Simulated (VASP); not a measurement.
# YSF (database structure), PBE single-point calculation: the unnamed code's output and VASP's

```yaml
crystal:
  lattice:
    - [3.77712, 0.00000, 0.00000]
    - [0.00000, 3.77712, 0.00000]
    - [0.00000, 0.00000, 6.81967]
  atoms:
    - { symbol: Y, position: [0.00000, 0.50000, 0.22697] }
    - { symbol: Y, position: [0.50000, 0.00000, 0.77303] }
    - { symbol: S, position: [0.00000, 0.50000, 0.64567] }
    - { symbol: S, position: [0.50000, 0.00000, 0.35433] }
    - { symbol: F, position: [0.00000, 0.00000, 0.00000] }
    - { symbol: F, position: [0.50000, 0.50000, 0.00000] }
```

The unnamed code printed

```
SCF 1 converged in 6 iterations: F = -11130.670954 eV  dr2 = 8.59e-8
  greatest PAW one-centre occupation: 0.993 electrons in one spin orbital (limit 2), on the Y atom at site 1 (counted from 0), in its partial waves of l = 0
NSCF: frozen V_eff on 6 k-points
SCF converged after 6 iterations
Free energy (F): -11130.670954 eV
Harris-Foulkes:  -11130.670954 eV  (|F-HF|=4.69e-8)
Internal energy: -11130.670954 eV  (E = F + TS)
E sigma→0 (E₀):  -11130.670954 eV
Fermi energy:    10.280977 eV
--- Per-component energies (eV) ---
  E_band       = -198.705881
  E_kinetic    = 1241.034528
  E_local      = -2554.447875  (includes V_loc(G=0)·N_el)
  E_nonlocal   = 301.863873
  E_hartree    = 922.643231
  E_xc         = -705.684084
  E_vxc        = -784.500851  (∫ρ·V_xc dr)
  E_paw        = -7252.063179  (= ΣΔE_a)
  E_vpaw       = -247.943119  (= ΣTr[D̂ρ^β])
  E_aug_tail   = 0.004149  (compensation charges beyond the density's cutoff)
  E_ewald      = -3084.021598
  E_smearing   = -0.000000  (= −TS)
  E_closure    = 0.000000  (closes the sum)
  Σ components = -11130.670954   (vs F -11130.670954, Δ=0.00e0)
--- Forces (eV/Å), atoms counted from 1 ---
  atom   1  Y      0.00000000     0.00000000     0.15382297
  atom   2  Y      0.00000000     0.00000000    -0.15382297
  atom   3  S      0.00000000     0.00000000    -0.13327596
  atom   4  S      0.00000000     0.00000000     0.13327596
  atom   5  F      0.00000000     0.00000000    -0.00000000
  atom   6  F      0.00000000     0.00000000    -0.00000000
  max |Σ_I F_I| component: 1.73e-18 eV/Å
--- Stress (GPa, compression-positive) ---
        1.345686       0.000000       0.000000
        0.000000       1.345686       0.000000
        0.000000       0.000000       1.746041
  P = ⅓ Tr σ = 1.4791 GPa (14.791 kbar)
--- Band table (eV; the first three rows and the last of 45) ---
  k-point 0: bands = ["-32.3712", "-32.3542", "-14.9921", "-13.9273", "-12.3066", "-12.2916", "-12.2916", "-12.2438", "-12.2438", "-11.8422", "-2.4158", "-1.5164", "3.3210", "3.3210", "3.7270", "3.8688", "5.0971", "5.0971", "6.6729", "7.9523", "7.9523", "9.3817", "9.5977", "9.5977", "10.9427", "12.6738", "13.3129", "13.4125", "13.7976"]
  k-point 1: bands = ["-32.3703", "-32.3552", "-14.9903", "-13.9273", "-12.3395", "-12.2882", "-12.2882", "-12.2472", "-12.2472", "-11.8083", "-2.4756", "-1.4308", "3.3225", "3.3225", "3.6127", "3.8646", "5.0853", "5.0853", "6.8785", "7.9977", "7.9977", "9.0133", "9.5667", "9.5667", "11.1412", "12.3856", "13.3767", "13.5784", "13.7202"]
  k-point 2: bands = ["-32.3692", "-32.3563", "-14.9885", "-13.9273", "-12.3687", "-12.2841", "-12.2841", "-12.2513", "-12.2513", "-11.7781", "-2.5277", "-1.3519", "3.3242", "3.3242", "3.5028", "3.8605", "5.0736", "5.0736", "7.1421", "8.0450", "8.0450", "8.6108", "9.5333", "9.5333", "11.5160", "11.9263", "13.5182", "13.5653", "13.7515"]
  k-point 44: bands = ["-32.3348", "-32.3348", "-14.6648", "-14.6648", "-12.4466", "-12.4466", "-12.3448", "-12.3448", "-11.9011", "-11.9011", "-1.5290", "-1.5290", "2.9147", "2.9147", "4.0567", "4.0567", "5.3237", "5.3237", "6.0789", "6.0789", "8.1150", "8.1150", "8.3245", "8.3245", "14.4272", "14.4272", "14.9708", "14.9708", "15.4965"]
```

The two codes use different PAW datasets and cutoffs. VASP's cell holds 48 valence electrons and the unnamed code's 48. The unnamed code's stress includes a Pulay correction; VASP's doesn't.

Problem. What does VASP give for the same cell and level of theory?

Solution. gap between bands v and c 1.34 eV; least direct gap 1.34 eV; pressure 1.3 GPa; largest force 0.17 eV/Å.

From OUTCAR

```
k-points           NKPTS =     45   k-points in BZ     NKDIM =     45   number of bands    NBANDS=     33

   NELECT =      48.0000    total number of electrons

   dimension x,y,z NGX =    28 NGY =   28 NGZ =   54
   dimension x,y,z NGXF=    56 NGYF=   56 NGZF=  108

  energy-cutoff  :      520.00
  volume of cell :       97.29
      direct lattice vectors                 reciprocal lattice vectors
     3.777124113  0.000000000  0.000000000     0.264751692  0.000000000  0.000000000
     0.000000000  3.777124113  0.000000000     0.000000000  0.264751692  0.000000000
     0.000000000  0.000000000  6.819670938     0.000000000  0.000000000  0.146634641

 k-points in reciprocal lattice and weights: KPOINTS created by Atomic Simulation Env
   0.00000000  0.00000000  0.00000000       0.004
   0.12500000  0.00000000  0.00000000       0.016
   0.25000000  0.00000000  0.00000000       0.016
   0.37500000  0.00000000  0.00000000       0.016
   0.50000000  0.00000000  0.00000000       0.008
   0.12500000  0.12500000  0.00000000       0.016
   0.25000000  0.12500000  0.00000000       0.031
   0.37500000  0.12500000  0.00000000       0.031
   ...

 E-fermi :   4.8360

 k-point     1 :       0.0000    0.0000    0.0000
  band No.  band energies     occupation
      1     -37.6575      2.00000
      2     -37.6405      2.00000
      3     -20.2520      2.00000
      4     -19.1788      2.00000
      5     -17.5856      2.00000
      6     -17.5702      2.00000
      7     -17.5702      2.00000
      8     -17.5226      2.00000
      9     -17.5226      2.00000
     10     -17.1178      2.00000
     11      -7.6815      2.00000
     12      -6.7787      2.00000
     13      -1.9313      2.00000
     14      -1.9313      2.00000
     15      -1.5291      2.00000
     16      -1.3838      2.00000
     17      -0.1527      2.00000
     18      -0.1527      2.00000
     19       1.4116      2.00000
     20       2.6927      2.00000
     21       2.6927      2.00000
     22       4.1189      2.00000
     23       4.3399      2.00000
     24       4.3399      2.00000
     25       5.6801      0.00000
     26       7.4148      0.00000
     27       8.0518      0.00000
     28       8.1468      0.00000
     29       8.5366      0.00000
     30       8.7462      0.00000
     31       9.7010      0.00000
     32       9.7010      0.00000
     33      10.0459      0.00000

 k-point     2 :       0.1250    0.0000    0.0000
  band No.  band energies     occupation
      1     -37.6548      2.00000
      2     -37.6391      2.00000
      3     -20.2273      2.00000
      4     -19.2522      2.00000
      5     -17.5866      2.00000
      6     -17.5750      2.00000
      7     -17.5646      2.00000
      8     -17.5469      2.00000
      9     -17.5206      2.00000
     10     -17.0970      2.00000
     11      -7.5956      2.00000
     12      -6.7164      2.00000
     13      -1.9060      2.00000
     14      -1.8770      2.00000
     15      -1.5586      2.00000
     16      -1.3769      2.00000
     17      -0.2423      2.00000
     18      -0.2339      2.00000
     19       1.5351      2.00000
     20       2.3306      2.00000
     21       2.6494      2.00000
     22       3.8256      2.00000
     23       4.0647      2.00000
     24       4.1817      2.00000
     25       6.1693      0.00000
     26       7.6614      0.00000
     27       8.2008      0.00000
     28       8.3569      0.00000
     29       8.4931      0.00000
     30       8.5376      0.00000
     31       9.7589      0.00000
     32       9.8230      0.00000
     33       9.9254      0.00000

 k-point     3 :       0.2500    0.0000    0.0000
  band No.  band energies     occupation
      1     -37.6479      2.00000
      2     -37.6359      2.00000
      3     -20.1551      2.00000
      4     -19.4376      2.00000
      5     -17.6639      2.00000
      6     -17.5961      2.00000
      7     -17.5503      2.00000
      8     -17.5165      2.00000
      9     -17.4841      2.00000
     10     -17.0886      2.00000
     11      -7.3569      2.00000
     12      -6.5906      2.00000
     13      -1.8478      2.00000
     14      -1.7194      2.00000
     15      -1.5891      2.00000
     16      -1.3928      2.00000
     17      -0.4847      2.00000
     18      -0.4458      2.00000
     19       1.7868      2.00000
     20       1.8168      2.00000
     21       2.5663      2.00000
     22       2.9224      2.00000
     23       3.5169      2.00000
     24       4.1207      2.00000
     25       7.3027      0.00000
     26       7.8483      0.00000
     27       8.3097      0.00000
     28       8.5090      0.00000
     29       8.7671      0.00000
     30       8.8616      0.00000
     31       8.9054      0.00000
     32      10.1368      0.00000
     33      10.1584      0.00000

 ...

  Total        0.7257776      0.7257776      1.0075983      0.0000000      0.0000000      0.0000000
  in kB       11.9516592     11.9516592     16.5925102      0.0000000      0.0000000      0.0000000
  external PRESSURE =      13.4986095 kB  Pullay stress =       0.0000000 kB

 POSITION                                       TOTAL-FORCE (eV/Angst)
 -----------------------------------------------------------------------------------
      0.00000      1.88856      1.54789         0.000000      0.000000      0.168705
      1.88856      0.00000      5.27178         0.000000      0.000000     -0.168705
      0.00000      1.88856      4.40329        -0.000000      0.000000     -0.135228
      1.88856      0.00000      2.41638         0.000000      0.000000      0.135228
      0.00000      0.00000      0.00000         0.000000      0.000000      0.000000
      1.88856      1.88856      0.00000        -0.000000      0.000000      0.000000
 -----------------------------------------------------------------------------------
    total drift:                                0.000000      0.000000      0.000000

  FREE ENERGIE OF THE ION-ELECTRON SYSTEM (eV)
  ---------------------------------------------------
  free  energy   TOTEN  =       -42.7651102702 eV

  energy  without entropy=      -42.7651102702  energy(sigma->0) =      -42.76511027
```

The PBE single point behind this (6 atoms in its input) took 2.1 min on one MPI rank of Intel Xeon Platinum 8488C. Launch command: `mpirun -np 1 vasp_std`. The host was shared with other jobs, which can slow a run.
